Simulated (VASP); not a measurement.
# Bi2Te3 (Tellurobismuthite): the relaxed cell at several levels, part 2 of 3

Which functional gives the lattice of Bi2Te3 (Tellurobismuthite) as experiment finds it, and is a dearer one worth its cost? LASPH is on for some levels and off for others; the table marks which. The start is a cell from a database of measured crystal structures.

VASP 6.6.1, plane waves and PAW; the level of theory is named at each step.

So far. Step 2 (Relaxation with PBE): It ends with a largest force of 0.007 eV/Å and a pressure of -0.02 GPa. The volume lies +7.2 % from that of the database's start. The conventional cell has a = 4.447 and c = 31.865 Å.

The database entry behind the starting cell differs from later determinations by our own check (a about 0.25 % long), so it need not match the best structure at ambient conditions.

## Step 3: Relaxation with LDA

This step: LDA; plane waves and PAW (Bi_d, Te) (VASP 6.6.1).

LDA, the lowest rung, knows the local density alone.

Contents of INCAR:

```
SYSTEM = Bi2Te3
PREC = Accurate
ENCUT = 520
EDIFF = 1E-06
NELM = 100
ISMEAR = -1
SIGMA = 0.05
LREAL = .FALSE.
ALGO = Normal
GGA = CA
NBANDS = 30
LORBIT = 11
LWAVE = .FALSE.
LCHARG = .FALSE.
KPAR = 2
IBRION = 2
NSW = 60
ISIF = 3
EDIFFG = -0.01
```

Contents of POSCAR:

```
Bi2Te3
1.0
   -2.1975000000      3.8061816496      0.0000000000
    2.1975000000      3.8061816496      0.0000000000
   -2.1975000000     -1.2687272165    -10.1466666667
Bi Te
2 3
Direct
    0.4004600000      0.1990800000      0.7986200000
    0.5995400000      0.8009200000      0.2013800000
    0.0000000000      0.0000000000      0.0000000000
    0.7903000000      0.4194000000      0.6291000000
    0.2097000000      0.5806000000      0.3709000000
```

Contents of KPOINTS:

```
Automatic mesh
0
Gamma
6 6 6
0 0 0
```

Potentials, in the order of the species: Bi_d and Te (PBE family, release 64).

Command:

```
> mpirun -np 2 vasp_std
```

Output:

```text
[banner, memory and clock lines left out]
running    2 mpi-ranks, on    1 nodes
 distrk:  each k-point on    1 cores,    2 groups
 distr:  one band on    1 cores,    1 groups

 POSCAR found type information on POSCAR BiTe
 POSCAR found :  2 types and       5 ions
|                                                                             |
|               ----> ADVICE to this user running VASP <----                  |
|                                                                             |
|     You enforced a specific xc type in the INCAR file but a different       |
|     [... a line on the potential file left out ...]
|     I HOPE YOU KNOW WHAT YOU ARE DOING!                                     |
|                                                                             |

 LDA part: xc-table for (Slater(with rela. corr.)+CA(PZ))
 , standard interpolation
 POSCAR, INCAR and KPOINTS ok, starting setup
 FFT: planning ... GRIDC
 FFT: planning ... GRID_SOFT
 FFT: planning ... GRID
 WAVECAR not read
 entering main loop
       N       E                     dE             d eps       ncg     rms          rms(c)
DAV:   1     0.436673882983E+03    0.43667E+03   -0.21900E+04  1920   0.155E+03
DAV:   2     0.269674979043E+02   -0.40971E+03   -0.39560E+03  2024   0.393E+02
DAV:   3    -0.198323778535E+02   -0.46800E+02   -0.44584E+02  2458   0.144E+02
DAV:   4    -0.219135235475E+02   -0.20811E+01   -0.20641E+01  2142   0.319E+01
DAV:   5    -0.220221767000E+02   -0.10865E+00   -0.10858E+00  2814   0.738E+00    0.746E+00
DAV:   6    -0.216731806934E+02    0.34900E+00   -0.56879E-01  2406   0.633E+00    0.574E+00
DAV:   7    -0.216687020447E+02    0.44786E-02   -0.25467E-01  2180   0.264E+00    0.115E+00
DAV:   8    -0.216671213644E+02    0.15807E-02   -0.29258E-02  2154   0.102E+00    0.558E-01
DAV:   9    -0.216665239774E+02    0.59739E-03   -0.35196E-03  2292   0.427E-01    0.310E-01
DAV:  10    -0.216665341297E+02   -0.10152E-04   -0.74418E-04  2106   0.177E-01    0.732E-02
DAV:  11    -0.216665319428E+02    0.21869E-05   -0.53434E-05  2350   0.560E-02    0.331E-02
DAV:  12    -0.216665348697E+02   -0.29269E-05   -0.18775E-05  2066   0.191E-02    0.200E-02
DAV:  13    -0.216665344993E+02    0.37045E-06   -0.17678E-06  1560   0.923E-03
   1 F= -.21666534E+02 E0= -.21666296E+02  d E =-.216665E+02
 curvature:   0.00 expect dE= 0.000E+00 dE for cont linesearch  0.000E+00
 trial: gam= 0.00000 g(F)=  0.104E-02 g(S)=  0.741E-01 ort = 0.000E+00 (trialstep = 0.100E+01)
 search vector abs. value=  0.752E-01
 bond charge predicted
       N       E                     dE             d eps       ncg     rms          rms(c)
DAV:   1    -0.225563192844E+02   -0.88978E+00   -0.24649E+01  2428   0.523E+01    0.532E+00
DAV:   2    -0.218267407611E+02    0.72958E+00   -0.15952E+00  2380   0.146E+01    0.207E+00
DAV:   3    -0.216809876811E+02    0.14575E+00   -0.49432E-01  2446   0.749E+00    0.370E-01
DAV:   4    -0.216803902127E+02    0.59747E-03   -0.25601E-02  2874   0.118E+00    0.355E-01
DAV:   5    -0.216805506216E+02   -0.16041E-03   -0.13568E-03  2490   0.279E-01    0.212E-01
DAV:   6    -0.216805914737E+02   -0.40852E-04   -0.62454E-04  2508   0.168E-01    0.380E-02
DAV:   7    -0.216805877810E+02    0.36928E-05   -0.32059E-05  2358   0.478E-02    0.162E-02
DAV:   8    -0.216805881306E+02   -0.34963E-06   -0.51289E-06  1824   0.151E-02
   2 F= -.21680588E+02 E0= -.21680311E+02  d E =-.140536E-01
[... from here on, the cycles between the ionic steps are left out ...]
   3 F= -.21690068E+02 E0= -.21689806E+02  d E =-.235331E-01
   4 F= -.21693177E+02 E0= -.21692922E+02  d E =-.310939E-02
   5 F= -.21693828E+02 E0= -.21693583E+02  d E =-.376072E-02
   6 F= -.21694247E+02 E0= -.21693999E+02  d E =-.417988E-02
   7 F= -.21694248E+02 E0= -.21693999E+02  d E =-.418083E-02
   8 F= -.21694401E+02 E0= -.21694148E+02  d E =-.152328E-03
   9 F= -.21694531E+02 E0= -.21694270E+02  d E =-.283056E-03
  10 F= -.21694577E+02 E0= -.21694315E+02  d E =-.459316E-04
  11 F= -.21694696E+02 E0= -.21694430E+02  d E =-.164609E-03
  12 F= -.21694845E+02 E0= -.21694570E+02  d E =-.313250E-03
  13 F= -.21694784E+02 E0= -.21694493E+02  d E =-.252326E-03
  14 F= -.21694878E+02 E0= -.21694598E+02  d E =-.346342E-03
  15 F= -.21694929E+02 E0= -.21694650E+02  d E =-.508157E-04
  16 F= -.21694995E+02 E0= -.21694720E+02  d E =-.116897E-03
  17 F= -.21695034E+02 E0= -.21694761E+02  d E =-.389109E-04
  18 F= -.21695059E+02 E0= -.21694792E+02  d E =-.640726E-04
 curvature:  -1.08 expect dE=-0.166E-04 dE for cont linesearch -0.156E-06
 ZBRENT: interpolating
 opt :   1.3398  next Energy=   -21.695059 (dE=-0.642E-04)
 bond charge predicted
       N       E                     dE             d eps       ncg     rms          rms(c)
DAV:   1    -0.216950601801E+02   -0.10833E-05   -0.47385E-05  1974   0.443E-02    0.530E-03
DAV:   2    -0.216950596094E+02    0.57066E-06   -0.26359E-06  1548   0.210E-02
  19 F= -.21695060E+02 E0= -.21694792E+02  d E =-.648800E-04
 curvature:  -1.01 expect dE=-0.235E-04 dE for cont linesearch -0.370E-05
 trial: gam= 0.00000 g(F)=  0.104E-04 g(S)=  0.127E-04 ort =-0.243E-04 (trialstep = 0.636E+00)
 search vector abs. value=  0.232E-04
 reached required accuracy - stopping structural energy minimisation
```

Wall time 6.6 min (2 MPI ranks of Intel Xeon 6975P-C (Granite Rapids), shared host); peak memory 0.68 GiB.

From OUTCAR (step 3):

```text
The static configuration has the point symmetry D_3d.

 Found     32 irreducible k-points:

   NELECT =      48.0000    total number of electrons

 E-fermi :   6.4316

 k-point     1 :       0.0000    0.0000    0.0000
  band No.  band energies     occupation
    ...
     20       4.5141      2.00000
     21       4.5141      2.00000
     22       5.4207      2.00000
     23       5.4207      2.00000
     24       6.3565      1.63574
     25       6.5030      0.38693
     26       6.8645      0.00035
     27       6.8645      0.00035
     28       8.2583      0.00000
     29       8.4496      0.00000
    ...

 k-point     2 :       0.1667    0.0000    0.0000
  band No.  band energies     occupation
    ...
     20       4.4671      2.00000
     21       4.7839      2.00000
     22       5.1712      2.00000
     23       5.3535      2.00000
     24       5.8115      1.99999
     25       7.4621      0.00000
     26       7.6607      0.00000
     27       7.8163      0.00000
     28       8.3068      0.00000
     29       8.3175      0.00000
    ...

  Total       -0.0063977     -0.0063977     -0.0351985      0.0000000      0.0000000     -0.0000000
  in kB       -0.0624789     -0.0624789     -0.3437451      0.0000000      0.0000000     -0.0000000
  external PRESSURE =      -0.1562343 kB  Pullay stress =       0.0000000 kB

  energy-cutoff  :      520.00
  volume of cell :      164.06
      direct lattice vectors                 reciprocal lattice vectors
    -2.179267979  3.774602863  0.000000000    -0.229434840  0.132464267  0.033426625
     2.179267979  3.774602863  0.000000000     0.229434840  0.132464267 -0.066853250
    -2.179267979 -1.258200954 -9.972090543    -0.000000000  0.000000000 -0.100279876

 POSITION                                       TOTAL-FORCE (eV/Angst)
 -----------------------------------------------------------------------------------
     -2.17927      1.25820     -7.97311         0.000000     -0.000000      0.009616
     -0.00000      5.03280     -1.99898        -0.000000      0.000000     -0.009616
     -0.00000      0.00000     -0.00000         0.000000      0.000000      0.000000
     -2.17927      3.77460     -6.24869        -0.000000     -0.000000      0.003961
      0.00000      2.51640     -3.72340         0.000000      0.000000     -0.003961
 -----------------------------------------------------------------------------------
    total drift:                               -0.000000      0.000000     -0.000000

  FREE ENERGIE OF THE ION-ELECTRON SYSTEM (eV)
  ---------------------------------------------------
  free  energy   TOTEN  =       -21.6950596094 eV

  energy  without entropy=      -21.6945250996  energy(sigma->0) =      -21.69479235

 total charge
# of ion       s       p       d       tot
------------------------------------------
    1        1.593   1.169   9.954  12.716
    2        1.593   1.169   9.954  12.716
    3        1.397   1.970   0.025   3.393
    4        1.417   1.905   0.028   3.350
    5        1.417   1.905   0.028   3.350
--------------------------------------------------
tot          7.418   8.120  19.988  35.526

[... 8 parts as in an earlier step ...]

[... 5 further parts left out ...]
```

CONTCAR:

```
Bi2Te3
   1.00000000000000
    -2.1792679787721672    3.7746028625095347    0.0000000000002141
     2.1792679787721672    3.7746028625095347    0.0000000000002141
    -2.1792679787721672   -1.2582009541373607   -9.9720905432247076
  Bi              Te
     2     3
Direct
     0.4001525528443342    0.1996948943113385    0.7995423414670039
     0.5998474471556655    0.8003051056886613    0.2004576585329958
     0.0000000000000000    0.0000000000000000    0.0000000000000000
     0.7911274159163142    0.4177451681673783    0.6266177522510641
     0.2088725840836856    0.5822548318326217    0.3733822477489360
```

The PAW data sets were made with PBE, though LDA sets exist; this is a small mismatch.

The steps of the relaxation:

| step | energy less that of the first step (eV) | largest force (eV/Å) | pressure (GPa) | volume (Å³) |
| --- | --- | --- | --- | --- |
| 1 | 0.0000 | 0.0963 | -1.51 | 169.74 |
| 2 | -0.0141 | 0.2607 | 1.09 | 162.02 |
| 3 | -0.0235 | 0.1596 | 0.01 | 164.95 |
| 4 | -0.0266 | 0.0827 | -0.01 | 164.64 |
| 5 | -0.0273 | 0.0815 | -0.02 | 164.12 |
| 6 | -0.0277 | 0.0257 | 0.02 | 164.31 |
| 7 | -0.0277 | 0.0234 | 0.02 | 164.32 |
| 8 | -0.0279 | 0.0223 | -0.03 | 164.42 |
| 9 | -0.0280 | 0.0220 | -0.14 | 164.67 |
| 10 | -0.0280 | 0.0198 | -0.15 | 164.65 |
| 11 | -0.0282 | 0.0159 | -0.13 | 164.57 |
| 12 | -0.0283 | 0.0123 | -0.09 | 164.41 |
| 13 | -0.0282 | 0.0203 | -0.01 | 164.09 |
| 14 | -0.0283 | 0.0155 | -0.06 | 164.29 |
| 15 | -0.0284 | 0.0166 | -0.04 | 164.22 |
| 16 | -0.0285 | 0.0191 | 0.04 | 163.99 |
| 17 | -0.0285 | 0.0142 | 0.02 | 164.01 |
| 18 | -0.0285 | 0.0113 | -0.01 | 164.06 |
| 19 | -0.0285 | 0.0096 | -0.02 | 164.06 |

| conventional cell, symmetrised | before | after | change |
| --- | --- | --- | --- |
| a (Å) | 4.395 | 4.359 | -0.8 % |
| b (Å) | 4.395 | 4.359 | -0.8 % |
| c (Å) | 30.440 | 29.916 | -1.7 % |
| volume (Å³/atom) | 33.95 | 32.81 | -3.3 % |

The atoms that moved most (Å, as changes of fractional coordinates times the final cell):

| atom | dx | dy | dz | length |
| --- | --- | --- | --- | --- |
| Te4 | 0.000 | 0.000 | 0.025 | 0.025 |
| Te5 | 0.000 | 0.000 | -0.025 | 0.025 |
| Bi1 | 0.000 | 0.000 | -0.009 | 0.009 |
| Bi2 | 0.000 | 0.000 | 0.009 | 0.009 |

The relaxed structure:

```xyz
5
Lattice="-2.1793 3.7746 0.0000 2.1793 3.7746 0.0000 -2.1793 -1.2582 -9.9721" Properties=species:S:1:pos:R:3 pbc="T T T"
Bi   -2.1793    1.2582   -7.9731
Bi    0.0000    5.0328   -1.9990
Te    0.0000    0.0000    0.0000
Te   -2.1793    3.7746   -6.2487
Te    0.0000    2.5164   -3.7234
```

Numbers from this step:

| Item | Value |
| --- | --- |
| free energy (TOTEN) | -21.70 eV |
| energy at zero smearing | -21.69 eV |
| Fermi energy | 6.432 eV |
| pressure | -0.01562 GPa |
| SCF cycles over all ionic steps | 109 |
| gap on the k-mesh | 0.1465 eV |
| least direct gap on the k-mesh | 0.1465 eV |

It ends at 32.81 Å³/atom, -3.3 % from the start, with -0.02 GPa left. The conventional cell has a = 4.359 and c = 29.916 Å.

## Step 4: Relaxation with r2SCAN

This step: r2SCAN; plane waves and PAW (Bi_d, Te) (VASP 6.6.1).

r2SCAN adds the kinetic-energy density, costs more than a GGA and is run with LASPH.

Edit INCAR of step 3 so:

```diff
@@ -9,3 +9,4 @@
 ALGO = Normal
-GGA = CA
+METAGGA = R2SCAN
+LASPH = .TRUE.
 NBANDS = 30
```

POSCAR is that of step 3.

KPOINTS is that of step 3.

Command:

```
> mpirun -np 2 vasp_std
```

Output:

```text
[banner, memory and clock lines left out]
running    2 mpi-ranks, on    1 nodes
[...]
[... a notice as in an earlier step ...]

 LDA part: xc-table for (None), standard interpolation
 POSCAR, INCAR and KPOINTS ok, starting setup
[...]
entering main loop
       N       E                     dE             d eps       ncg     rms          rms(c)
DAV:   1     0.266823877123E+03    0.26682E+03   -0.22554E+04  1920   0.159E+03
DAV:   2    -0.153646232548E+03   -0.42047E+03   -0.40640E+03  2004   0.404E+02
DAV:   3    -0.202213804270E+03   -0.48568E+02   -0.46260E+02  2458   0.149E+02
DAV:   4    -0.204371940527E+03   -0.21581E+01   -0.21395E+01  2210   0.327E+01
[...]
DAV:  12    -0.194525896272E+03   -0.10016E-04   -0.28477E-05  2130   0.355E-02    0.260E-02
DAV:  13    -0.194525905238E+03   -0.89657E-05   -0.20429E-05  1958   0.295E-02    0.140E-02
DAV:  14    -0.194525905431E+03   -0.19324E-06   -0.11963E-06  1334   0.732E-03
   1 F= -.19452591E+03 E0= -.19452588E+03  d E =-.194526E+03
[... from here on, the cycles between the ionic steps are left out ...]
   2 F= -.19454203E+03 E0= -.19454201E+03  d E =-.161234E-01
   3 F= -.19454595E+03 E0= -.19454592E+03  d E =-.200422E-01
   4 F= -.19455391E+03 E0= -.19455388E+03  d E =-.795853E-02
   5 F= -.19456457E+03 E0= -.19456455E+03  d E =-.186243E-01
   6 F= -.19457220E+03 E0= -.19457218E+03  d E =-.762424E-02
   7 F= -.19458800E+03 E0= -.19458799E+03  d E =-.234261E-01
   8 F= -.19459242E+03 E0= -.19459242E+03  d E =-.278511E-01
   9 F= -.19459465E+03 E0= -.19459464E+03  d E =-.300747E-01
  10 F= -.19459894E+03 E0= -.19459894E+03  d E =-.429220E-02
  11 F= -.19459966E+03 E0= -.19459966E+03  d E =-.501781E-02
  12 F= -.19459992E+03 E0= -.19459991E+03  d E =-.251919E-03
  13 F= -.19460026E+03 E0= -.19460026E+03  d E =-.594605E-03
  14 F= -.19460026E+03 E0= -.19460026E+03  d E =-.594624E-03
  15 F= -.19460027E+03 E0= -.19460027E+03  d E =-.143152E-04
 trial-energy change:   -0.000014  1 .order   -0.000033   -0.000102    0.000035
 step:   0.4379(harm=  0.6090)  dis= 0.00018  next Energy=  -194.600283 (dE=-0.243E-04)
 reached required accuracy - stopping structural energy minimisation
```

It took 27 min on 2 MPI ranks; peak memory 0.85 GiB; 47 min of CPU time.

OUTCAR, selected parts (step 4):

```text
  Total       -0.0422532     -0.0422532     -0.0128599      0.0000000      0.0000000      0.0000000
  in kB       -0.3732116     -0.3732116     -0.1135885      0.0000000      0.0000000      0.0000000
  external PRESSURE =      -0.2866706 kB  Pullay stress =       0.0000000 kB

 POSITION                                       TOTAL-FORCE (eV/Angst)
 -----------------------------------------------------------------------------------
     -2.20910      1.27543     -8.67779         0.000000      0.000000     -0.009387
     -0.00000      5.10170     -2.05204        -0.000000     -0.000000      0.009387
     -0.00000      0.00000     -0.00000        -0.000000      0.000000      0.000000
     -2.20910      3.82628     -6.96683         0.000000      0.000000     -0.007047
     -0.00000      2.55085     -3.76299        -0.000000     -0.000000      0.007047
 -----------------------------------------------------------------------------------
    total drift:                                0.000000      0.000000      0.000000

  FREE ENERGIE OF THE ION-ELECTRON SYSTEM (eV)
  ---------------------------------------------------
  free  energy   TOTEN  =      -194.6002733339 eV

  energy  without entropy=     -194.6002680760  energy(sigma->0) =     -194.60027070

[... 2 parts as in an earlier step ...]

[... 2 further parts left out ...]
[key lines of the parts left out:]
E-fermi :   5.4182
```

The bonds form layers, held to each other by dispersion, which r2SCAN holds only at short range, so the spacing between them may come out too wide. The PAW data sets were made with PBE, which is usual practice but a small mismatch for other functionals.

Step by step:

| step | energy less that of the first step (eV) | largest force (eV/Å) | pressure (GPa) | volume (Å³) |
| --- | --- | --- | --- | --- |
| 1 | 0.0000 | 0.1622 | 1.32 | 169.74 |
| 2 | -0.0161 | 0.3720 | -0.69 | 176.68 |
| 3 | -0.0200 | 0.3084 | -0.10 | 174.49 |
| 4 | -0.0280 | 0.2348 | -0.08 | 175.00 |
| 5 | -0.0387 | 0.2668 | 0.04 | 176.53 |
| 6 | -0.0463 | 0.2228 | -0.07 | 177.24 |
| 7 | -0.0621 | 0.0912 | -0.32 | 179.36 |
| 8 | -0.0665 | 0.1877 | -0.68 | 183.60 |
| 9 | -0.0687 | 0.1412 | -0.57 | 182.06 |
| 10 | -0.0730 | 0.0783 | -0.19 | 181.25 |
| 11 | -0.0738 | 0.0623 | 0.03 | 180.77 |
| 12 | -0.0740 | 0.0435 | 0.04 | 180.85 |
| 13 | -0.0744 | 0.0072 | 0.06 | 181.09 |
| 14 | -0.0744 | 0.0113 | 0.05 | 181.12 |
| 15 | -0.0744 | 0.0094 | -0.03 | 181.39 |

| conventional cell, symmetrised | before | after | change |
| --- | --- | --- | --- |
| a (Å) | 4.395 | 4.418 | +0.5 % |
| b (Å) | 4.395 | 4.418 | +0.5 % |
| c (Å) | 30.440 | 32.189 | +5.7 % |
| volume (Å³/atom) | 33.95 | 36.28 | +6.9 % |

The atoms that moved most (Å, as changes of fractional coordinates times the final cell):

| atom | dx | dy | dz | length |
| --- | --- | --- | --- | --- |
| Te5 | 0.000 | 0.000 | 0.217 | 0.217 |
| Te4 | 0.000 | 0.000 | -0.217 | 0.217 |
| Bi2 | 0.000 | 0.000 | 0.109 | 0.109 |
| Bi1 | 0.000 | 0.000 | -0.109 | 0.109 |

The relaxed structure:

```xyz
5
Lattice="-2.2091 3.8263 0.0000 2.2091 3.8263 0.0000 -2.2091 -1.2754 -10.7298" Properties=species:S:1:pos:R:3 pbc="T T T"
Bi   -2.2091    1.2754   -8.6778
Bi    0.0000    5.1017   -2.0520
Te    0.0000    0.0000    0.0000
Te   -2.2091    3.8263   -6.9668
Te    0.0000    2.5509   -3.7630
```

It ends at 36.28 Å³/atom, +6.9 % from the start, with -0.03 GPa left. The conventional cell has a = 4.418 and c = 32.189 Å.

(Part 2 of 3 ends here.)

[Lines on the potential files, build, host, timing and source positions are cut from VASP's logs without a mark.]

[Logs are printed without paths, hosts, clocks, repeated set-up lines and the standing remarks that a program may print on its own settings, such as how far it seeks lower states.]

[Hosts, paths, dates, database ids (printed as entryN), source tags and the programs' standing remarks are cut or masked in the printed files.]

[A measured line is paired with the nearest computed mode of its activity, which favours agreement.]

[In band tables of VASP the shares of atoms and orbitals are scaled to a sum of 1 inside the atoms' spheres.]
